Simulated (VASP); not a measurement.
# Na12Pa3F32 (a cell with a defect) in VASP: single point with PBEsol

Aim: the single point of Na12Pa3F32 (a cell with a defect) with PBEsol.

Program: VASP 6.6.1. These are calculated values, not measurements. Logs are shortened: lines on timing, memory, paths and dates and some standing lists are left out, and cuts for length are marked.

## (1) The cell of the first run

The cell holds a defect, 47 atoms: a = 7.711 Å, b = 7.711 Å, c = 10.870 Å, α = 90.00°, β = 90.00°, γ = 90.00°.

## (2) Single point, PBEsol, collinear spin

INCAR

```
SYSTEM = Na12Pa3F32
PREC = Accurate
ENCUT = 520
EDIFF = 1E-6
ISMEAR = -1
SIGMA = 0.01
LREAL = Auto
LASPH = .TRUE.
NELM = 150
ALGO = Normal
ISIF = 2
LWAVE = .FALSE.
LCHARG = .FALSE.
ISPIN = 2
MAGMOM = 0 0 0 0 0 0 0 0 0 0 0 0 -0.01 0 -0.01 -0.04 0.45 0 -0.08 0.03 0.42 -0.03 -0.06 0.44 0.03 -0.06 -0.01 0.37 0.03 -0.04 -0.03 0.04 0.39 -0.03 -0.04 -0.06 0.46 0.01 -0.09 -0.03 0.02 -0.06 -0.48 -0.04 0.03 -0.04 -0.47
LORBIT = 11
NUPDOWN = 1.0
LMAXMIX = 6
GGA = PS
NBANDS = 206
KPAR = 2
NCORE = 4
```

KPOINTS

```
Automatic mesh
0
Gamma
  2 2 2
  0.5 0.5 0.5
```

POSCAR

```
Na12Pa3F32
1.0
    5.4523851859      5.4523851859      0.0000000000
   -5.4523851859      5.4523851859      0.0000000000
    0.0000000000      0.0000000000     10.8698168859
Na Pa F
12 3 32
Direct
    0.0011941793      0.0012564709      0.5016554974
    0.0020007318      0.4999968273      0.0003105024
    0.5020309657     -0.0001440277      0.0003255475
    0.5007974945      0.5011014636      0.4990283401
    0.2355712899      0.2611380129      0.2717656551
    0.2516835106      0.7453367836      0.7320377640
    0.7502175924      0.2561739487      0.7320993508
    0.7668179205      0.7396952197      0.2720357427
    0.2406563719      0.2666277095      0.7287510420
    0.2458398564      0.7514236288      0.2686314067
    0.7567627469      0.2502889156      0.2686175221
    0.7622749589      0.7354637940      0.7287373510
    0.0019324916      0.0000038998      0.0066041159
    0.5011389238      0.0008286117      0.5002653026
    0.5019318959      0.5000923706     -0.0059837940
    0.2305818293      0.0428683158      0.1249339509
    0.2706163518      0.5047376495      0.6297065544
    0.7070141977     -0.0028666823      0.6379278867
    0.7306028489      0.5592742877      0.1041027976
   -0.0445999633      0.2370984540      0.1141990026
    0.0070729115      0.8013890121      0.6450494745
    0.5022290382      0.2437009064      0.6003623581
    0.4442911391      0.7322127947      0.1022014301
   -0.0047182412      0.2009499674      0.6454886829
    0.0479015114      0.7624954754      0.1139119879
    0.5592362955      0.2672933057      0.1016300479
    0.4998094952      0.7582443147      0.6008826228
   -0.0025330111      0.2312146331      0.3708600283
   -0.0573459692      0.7711876671      0.8966964132
    0.4592223399      0.2714571264      0.8755372042
    0.5050219368      0.7946300663      0.3628399316
    0.0619801672      0.2291385424      0.8972077034
    0.0049949661      0.7710142421      0.3706380678
    0.4973318697      0.2063474342      0.3622881368
    0.5455305834      0.7294395698      0.8764460027
    0.2346414147     -0.0572965676      0.8988537864
    0.3013590047      0.5063388256      0.3550803467
    0.7439410288      0.0019656641      0.3998780862
    0.7395847706      0.4540889939      0.8869047933
    0.2583956555     -0.0004741281      0.3999673738
    0.2648876298      0.5465543400      0.8863597987
    0.7697115136      0.0575768361      0.8984638029
    0.7009189729      0.4947883105      0.3557835714
    0.2952737040      0.0048615151      0.6379756635
    0.2728266383      0.4399567925      0.1033645188
    0.7726321977     -0.0434968186      0.1242366726
    0.7306280252      0.4971991596      0.6302551701
```

Potentials or basis: VASP PAW PBE potentials, release 64 (Na_pv, Pa, F).

On the command line:

```sh
cat potpaw_PBE.64/Na_pv/POTCAR potpaw_PBE.64/Pa/POTCAR potpaw_PBE.64/F/POTCAR > POTCAR
mpirun -np 8 vasp_std > vasp.out
```

OUTCAR:

```text
SYSTEM = Na12Pa3F32
   PREC = Accurate
   ENCUT = 520
   EDIFF = 1E-6
   ISMEAR = -1
   LREAL = Auto
   LASPH = .TRUE.
   NELM = 150
   ISIF = 2
   ISPIN = 2
   LORBIT = 11
   NUPDOWN = 1.0
   GGA = PS

 ion  position               nearest neighbor table
   1  0.001  0.001  0.502-  21 2.19  24 2.19  40 2.27  38 2.27  28 2.27  33 2.28
   2  0.002  0.500  0.000-
   3  0.502  1.000  0.000-
   4  0.501  0.501  0.499-  43 2.19  37 2.19  22 2.27  27 2.27  17 2.27  47 2.28
   5  0.236  0.261  0.272-  28 2.14  37 2.16  34 2.28  45 2.31  16 2.32
   6  0.252  0.745  0.732-  21 2.15  17 2.17  44 2.27  41 2.27
   7  0.750  0.256  0.732-  24 2.15  47 2.17  18 2.27  39 2.27
   8  0.767  0.740  0.272-  33 2.14  43 2.16  31 2.29  19 2.31  46 2.32
   9  0.241  0.267  0.729-  17 2.14  24 2.16  44 2.29  32 2.31  30 2.32
  10  0.246  0.751  0.269-  37 2.15  33 2.17  31 2.27  25 2.27
  11  0.757  0.250  0.269-  43 2.15  28 2.17  34 2.27  20 2.27
  12  0.762  0.735  0.729-  47 2.14  21 2.16  18 2.29  29 2.31  35 2.32
  13  0.002  0.000  0.007-  29 2.18  32 2.18  42 2.19  36 2.19  20 2.20  25 2.20  16 2.21  46 2.21
[... 23 lines left out ...]
  34  0.497  0.206  0.362-  14 2.18  11 2.27   5 2.28
  35  0.546  0.729  0.876-  15 2.21  12 2.32
  36  0.235  0.943  0.899-  13 2.19
  37  0.301  0.506  0.355-  10 2.15   5 2.16   4 2.19
  38  0.744  0.002  0.400-  14 2.17   1 2.27
  39  0.740  0.454  0.887-  15 2.20   7 2.27
  40  0.258  1.000  0.400-  14 2.17   1 2.27
  41  0.265  0.547  0.886-  15 2.20   6 2.27
  42  0.770  0.058  0.898-  13 2.19
  43  0.701  0.495  0.356-  11 2.15   8 2.16   4 2.19
  44  0.295  0.005  0.638-  14 2.18   6 2.27   9 2.29
  45  0.273  0.440  0.103-  15 2.18   5 2.31
  46  0.773  0.957  0.124-  13 2.21   8 2.32
  47  0.731  0.497  0.630-  12 2.14   7 2.17   4 2.28

  LATTYP: Found a simple tetragonal cell.
 ALAT       =     7.7108370772
 C/A-ratio  =     1.4096805285

  Lattice vectors:

 A1 = (   5.4523851859,   5.4523851859,   0.0000000000)
 A2 = (  -5.4523851859,   5.4523851859,   0.0000000000)
 A3 = (   0.0000000000,   0.0000000000,  10.8698168859)

Analysis of symmetry for initial positions (statically):
=====================================================================
 Subroutine PRICEL returns:
 Original cell was already a primitive cell.

 Routine SETGRP: Setting up the symmetry group for a
 simple tetragonal supercell.

 Subroutine GETGRP returns: Found  1 space group operations
 (whereof  1 operations were pure point group operations)
 out of a pool of 16 trial point group operations.

The static configuration has the point symmetry C_1 .

Analysis of symmetry for dynamics (positions and initial velocities):
=====================================================================
 Subroutine PRICEL returns:
 Original cell was already a primitive cell.

 Routine SETGRP: Setting up the symmetry group for a
 simple tetragonal supercell.

 Subroutine GETGRP returns: Found  1 space group operations
 (whereof  1 operations were pure point group operations)
 out of a pool of 16 trial point group operations.

The dynamic configuration has the point symmetry C_1 .

Analysis of structural, dynamic, and magnetic symmetry:
=====================================================================
 Subroutine PRICEL returns:
 Original cell was already a primitive cell.

 Routine SETGRP: Setting up the symmetry group for a
 simple tetragonal supercell.

 Subroutine GETGRP returns: Found  1 space group operations
 (whereof  1 operations were pure point group operations)
 out of a pool of 16 trial point group operations.

The overall configuration has the point symmetry C_1 .

 Subroutine INISYM returns: Found  1 space group operations
 (whereof  1 operations are pure point group operations),
 and found     1 'primitive' translations

[... 147 lines left out ...]
   total plane-waves  NPLWV = 302400
   dimension x,y,z NGX =    60 NGY =   60 NGZ =   84
   dimension x,y,z NGXF=   120 NGYF=  120 NGZF=  168
   ions per type =              12   3  32
   NGX,Y,Z   is equivalent  to a cutoff of  12.94, 12.94, 12.85 a.u.
   NGXF,Y,Z  is equivalent  to a cutoff of  25.87, 25.87, 25.69 a.u.
 SYSTEM =  Na12Pa3F32
   PREC   = accura    normal or accurate (medium, high low for compatibility)
   ISTART =      0    job   : 0-new  1-cont  2-samecut
   ICHARG =      2    charge: 1-file 2-atom 10-const
   ISPIN  =      2    spin polarized calculation?
   LNONCOLLINEAR =      F non collinear calculations
   LSORBIT =      F    spin-orbit coupling
   LASPH  =      T    aspherical Exc in radial PAW
   ENCUT  =  520.0 eV  38.22 Ry    6.18 a.u.  14.34 14.34 20.21*2*pi/ulx,y,z
   NELM   =    150;   NELMIN=  2; NELMDL= -5     # of ELM steps
   EDIFF  = 0.1E-05   stopping-criterion for ELM
   LREAL  =      T    real-space projection
   EDIFFG = 0.1E-04   stopping-criterion for IOM
   NSW    =      0    number of steps for IOM
   IBRION =     -1    ionic relax: 0-MD 1-quasi-New 2-CG
   NFREE  =      0    steps in history (QN), initial steepest desc. (CG)
   ISIF   =      2    stress and relaxation
   ISYM   =      2    0-nonsym 1-usesym 2-fastsym
   POTIM  = 0.5000    time-step for ionic-motion
   TEBEG  =    0.0;   TEEND  =   0.0 temperature during run
   PSTRESS=    0.0 pullay stress
   NELECT =     347.0000    total number of electrons
   NUPDOWN=       1.0000    fix difference up-down
   EMIN   =  10.00;   EMAX   =-10.00  energy-range for DOS
   EFERMI =   0.00;   METHOD = LEGACY
   ISMEAR =    -1;   SIGMA  =   0.01  broadening in eV -4-tet -1-fermi 0-gaus
   EFERMI_NEDOS =   21; number of points for ismear=-14 and -15
   IALGO  =     38    algorithm
   IMIX   =      4    mixing-type and parameters
     AMIX     =   0.40;   BMIX     =  1.00
     AMIX_MAG =   1.60;   BMIX_MAG =  1.00
  volume/ion in A,a.u.               =      13.75        92.79
  Fermi-wavevector in a.u.,A,eV,Ry     =   1.330586  2.514443 24.088552  1.770459
  Thomas-Fermi vector in A             =   2.459661
   LORBIT       =     11    0 simple, 1 ext, 2 COOP (PROOUT), +10 PAW based schemes
   GGA     = PS    functional components
   LHFCALC =     F    Hartree Fock is set to
   AEXX    =    0.0000 exact exchange contribution
   IVDW    =     0    specifies the selected vdW correction
   LEPSILON=     F    determine dielectric tensor
   LRPA    =     F    only Hartree local field effects (RPA)
 spin polarized calculation
  energy-cutoff  :      520.00
  volume of cell :      646.29
 maximum number of plane-waves:     17400
 NGX is ok and might be reduce to    60
   NGX = 29   NGY = 29   NGZ = 41

 number of electron     347.0000041 magnetization       1.0000000

 Free energy of the ion-electron system (eV)
  ---------------------------------------------------
  ext. energy  EPLUGINS =         0.00000000
  ---------------------------------------------------
  free energy    TOTEN  =      -241.68996042 eV

  energy without entropy =     -241.67557866  energy(sigma->0) =     -241.68276954

 E-fermi :  -2.0957     XC(G=0):  -9.1100

 val. band max:       -1.9785234130   @ k =  -0.2500  -0.2500   0.2500
 cond. band min:      -2.0914221204   @ k =  -0.2500   0.2500   0.2500
 fundamental gap:     -0.1128987074
 Fermi energy:        -1.9395737347

 spin component 1

 k-point     1 :       0.2500    0.2500    0.2500
  band No.  band energies     occupation
      1     -41.0591      1.00000
      2     -41.0264      1.00000
      3     -41.0260      1.00000
      4     -23.3159      1.00000
      5     -23.1954      1.00000
      6     -23.1676      1.00000
[... 741 lines left out ...]
    184       2.8341      0.00000
    185       2.8379      0.00000
 Fermi energy:        -2.0957223396

 spin component 2

 k-point     1 :       0.2500    0.2500    0.2500
  band No.  band energies     occupation
      1     -41.0514      1.00000
      2     -41.0221      1.00000
      3     -41.0218      1.00000
      4     -23.2609      1.00000
      5     -23.1433      1.00000
      6     -23.1160      1.00000
[... 741 lines left out ...]
    184       2.8415      0.00000
    185       2.8484      0.00000
 [bands above 185 left out]

------------------------ aborting loop because EDIFF is reached ----------------------------------------

  FORCE on cell =-STRESS in cart. coord.  units (eV):
  Direction    XX          YY          ZZ          XY          YZ          ZX
  --------------------------------------------------------------------------------------
  -------------------------------------------------------------------------------------
  Total       11.0354808     14.6137144      3.3667701      0.0034659      0.0377942     -0.0140382
  in kB       27.3575095     36.2281299      8.3463917      0.0085920      0.0936937     -0.0348014
  external PRESSURE =      23.9773437 kB  Pullay stress =       0.0000000 kB

 VOLUME and BASIS-vectors are now :
 -----------------------------------------------------------------------------
  energy-cutoff  :      520.00
  volume of cell :      646.29
      direct lattice vectors                 reciprocal lattice vectors
     5.452385186  5.452385186  0.000000000     0.091702986  0.091702986  0.000000000
    -5.452385186  5.452385186  0.000000000    -0.091702986  0.091702986  0.000000000
     0.000000000  0.000000000 10.869816886     0.000000000  0.000000000  0.091997870

 POSITION                                       TOTAL-FORCE (eV/Angst)
 -----------------------------------------------------------------------------------
     -0.00034      0.01336      5.45290         0.022852     -0.037428     -0.042577
     -2.71527      2.73708      0.00338        -0.000956      0.025042      0.000131
     -2.71433      8.18887      0.00354        -0.000605      0.001916     -0.000455
     -0.00166      5.46274      5.42435        -0.025562     -0.037823      0.040977
     -0.13940      2.70825      2.95404         0.291984     -0.030248     -0.407912
     -2.69159      5.43614      7.95712         0.022913      0.278501      0.393664
[... 39 lines left out ...]
     -1.00254      9.42791      1.35043         0.082655      0.126210      0.033001
      1.27274      6.69459      6.85076         0.187880      0.064245     -0.320732
 -----------------------------------------------------------------------------------
    total drift:                               -0.003575      0.000326     -0.000157

  FREE ENERGIE OF THE ION-ELECTRON SYSTEM (eV)
  ---------------------------------------------------
  free  energy   TOTEN  =      -241.6899604156 eV

  energy  without entropy=     -241.6755786620  energy(sigma->0) =     -241.68276954

 total charge

# of ion       s       p       d       f       tot
--------------------------------------------------
    1        0.049   6.000   0.000   0.000   6.049
    2        0.034   5.981   0.000   0.000   6.015
    3        0.031   5.978   0.000   0.000   6.010
    4        0.049   6.000   0.000   0.000   6.049
    5        0.046   5.996   0.000   0.000   6.043
    6        0.046   5.996   0.000   0.000   6.042
[... 39 lines left out ...]
   46        1.739   4.336   0.000   0.000   6.075
   47        1.744   4.217   0.000   0.000   5.961
--------------------------------------------------
tot         62.800 228.345   3.723   4.038 298.906

 magnetization (x)

# of ion       s       p       d       f       tot
--------------------------------------------------
    1       -0.000   0.000   0.000   0.000  -0.000
    2       -0.000  -0.000   0.000   0.000  -0.000
    3       -0.000  -0.000   0.000   0.000  -0.000
    4       -0.000   0.000   0.000   0.000  -0.000
    5        0.000   0.000   0.000   0.000   0.000
    6        0.000   0.000   0.000   0.000   0.001
[... 39 lines left out ...]
   46        0.000   0.032   0.000   0.000   0.032
   47        0.002   0.406   0.000   0.000   0.408
--------------------------------------------------
tot          0.000   0.937  -0.012  -0.011   0.914
```

It took 13 min on 8 MPI ranks of Intel Xeon Platinum 8488C (Sapphire Rapids), shared host; peak memory 0.45 GiB.

What came out:

```yaml
Free_energy: -241.6900 eV
Pressure: 2.4 GPa
Largest_force: 0.550 eV/Å
Net_moment: 1.00 μB per cell
Site_moments: Na -0.00, +0.00 (each value once); Pa +0.00, +0.01 (each value once); F +0.03, -0.35, +0.07, +0.04, +0.41, -0.04, +0.05 (each value once) μB
Valence_electrons_inside_the_program's_atomic_spheres: Na 6.05, 6.01, 6.04 (each value once); Pa 10.89, 11.04 (each value once); F 6.08, 5.97, 6.09, 6.07, 5.96 (each value once)
```

Forces in eV/Å, atoms in the order of the input:
```
Na   0.023 -0.037 -0.043
Na  -0.001  0.025  0.000
Na  -0.001  0.002  0.000
Na  -0.026 -0.038  0.041
Na   0.292 -0.030 -0.408
Na   0.023  0.279  0.394
Na  -0.026 -0.342  0.430
Na  -0.286  0.090 -0.401
Na   0.285  0.095  0.399
Na  -0.022  0.282 -0.395
Na   0.026 -0.339 -0.432
Na  -0.293 -0.027  0.409
Pa   0.063 -0.083  0.050
Pa   0.002  0.137 -0.007
Pa  -0.072 -0.089 -0.054
F   -0.098 -0.123  0.015
F   -0.142 -0.092 -0.349
F    0.105  0.119 -0.071
F    0.158  0.106  0.278
F   -0.095  0.161  0.254
F    0.108 -0.164 -0.309
F   -0.139  0.170  0.006
F    0.098 -0.097  0.039
F   -0.136  0.162 -0.252
F    0.072 -0.149  0.269
F   -0.096  0.117  0.026
F    0.197 -0.164  0.024
F   -0.188  0.065  0.315
F    0.128 -0.073 -0.265
F   -0.085  0.121 -0.030
F    0.131 -0.121  0.057
F   -0.153  0.096 -0.268
F    0.146 -0.090  0.353
F   -0.105  0.122  0.072
F    0.093 -0.126 -0.017
F   -0.099 -0.095 -0.037
F   -0.105 -0.165  0.309
F    0.138  0.168 -0.005
F    0.096  0.160 -0.250
F   -0.194 -0.161 -0.022
F   -0.072 -0.149 -0.274
F    0.100  0.120 -0.025
F    0.139  0.164  0.252
F   -0.133 -0.125 -0.054
F   -0.129 -0.068  0.261
F    0.083  0.126  0.033
F    0.188  0.064 -0.321
```

Caveat: the k points lie up to 0.41 Å⁻¹ apart; the PAW data sets were made with another functional, which shifts forces and pressure a little; spin-orbit coupling is left out, which moves the levels of the heavy elements; the total moment is fixed, so each spin has its own Fermi level and the state may be an excited one.
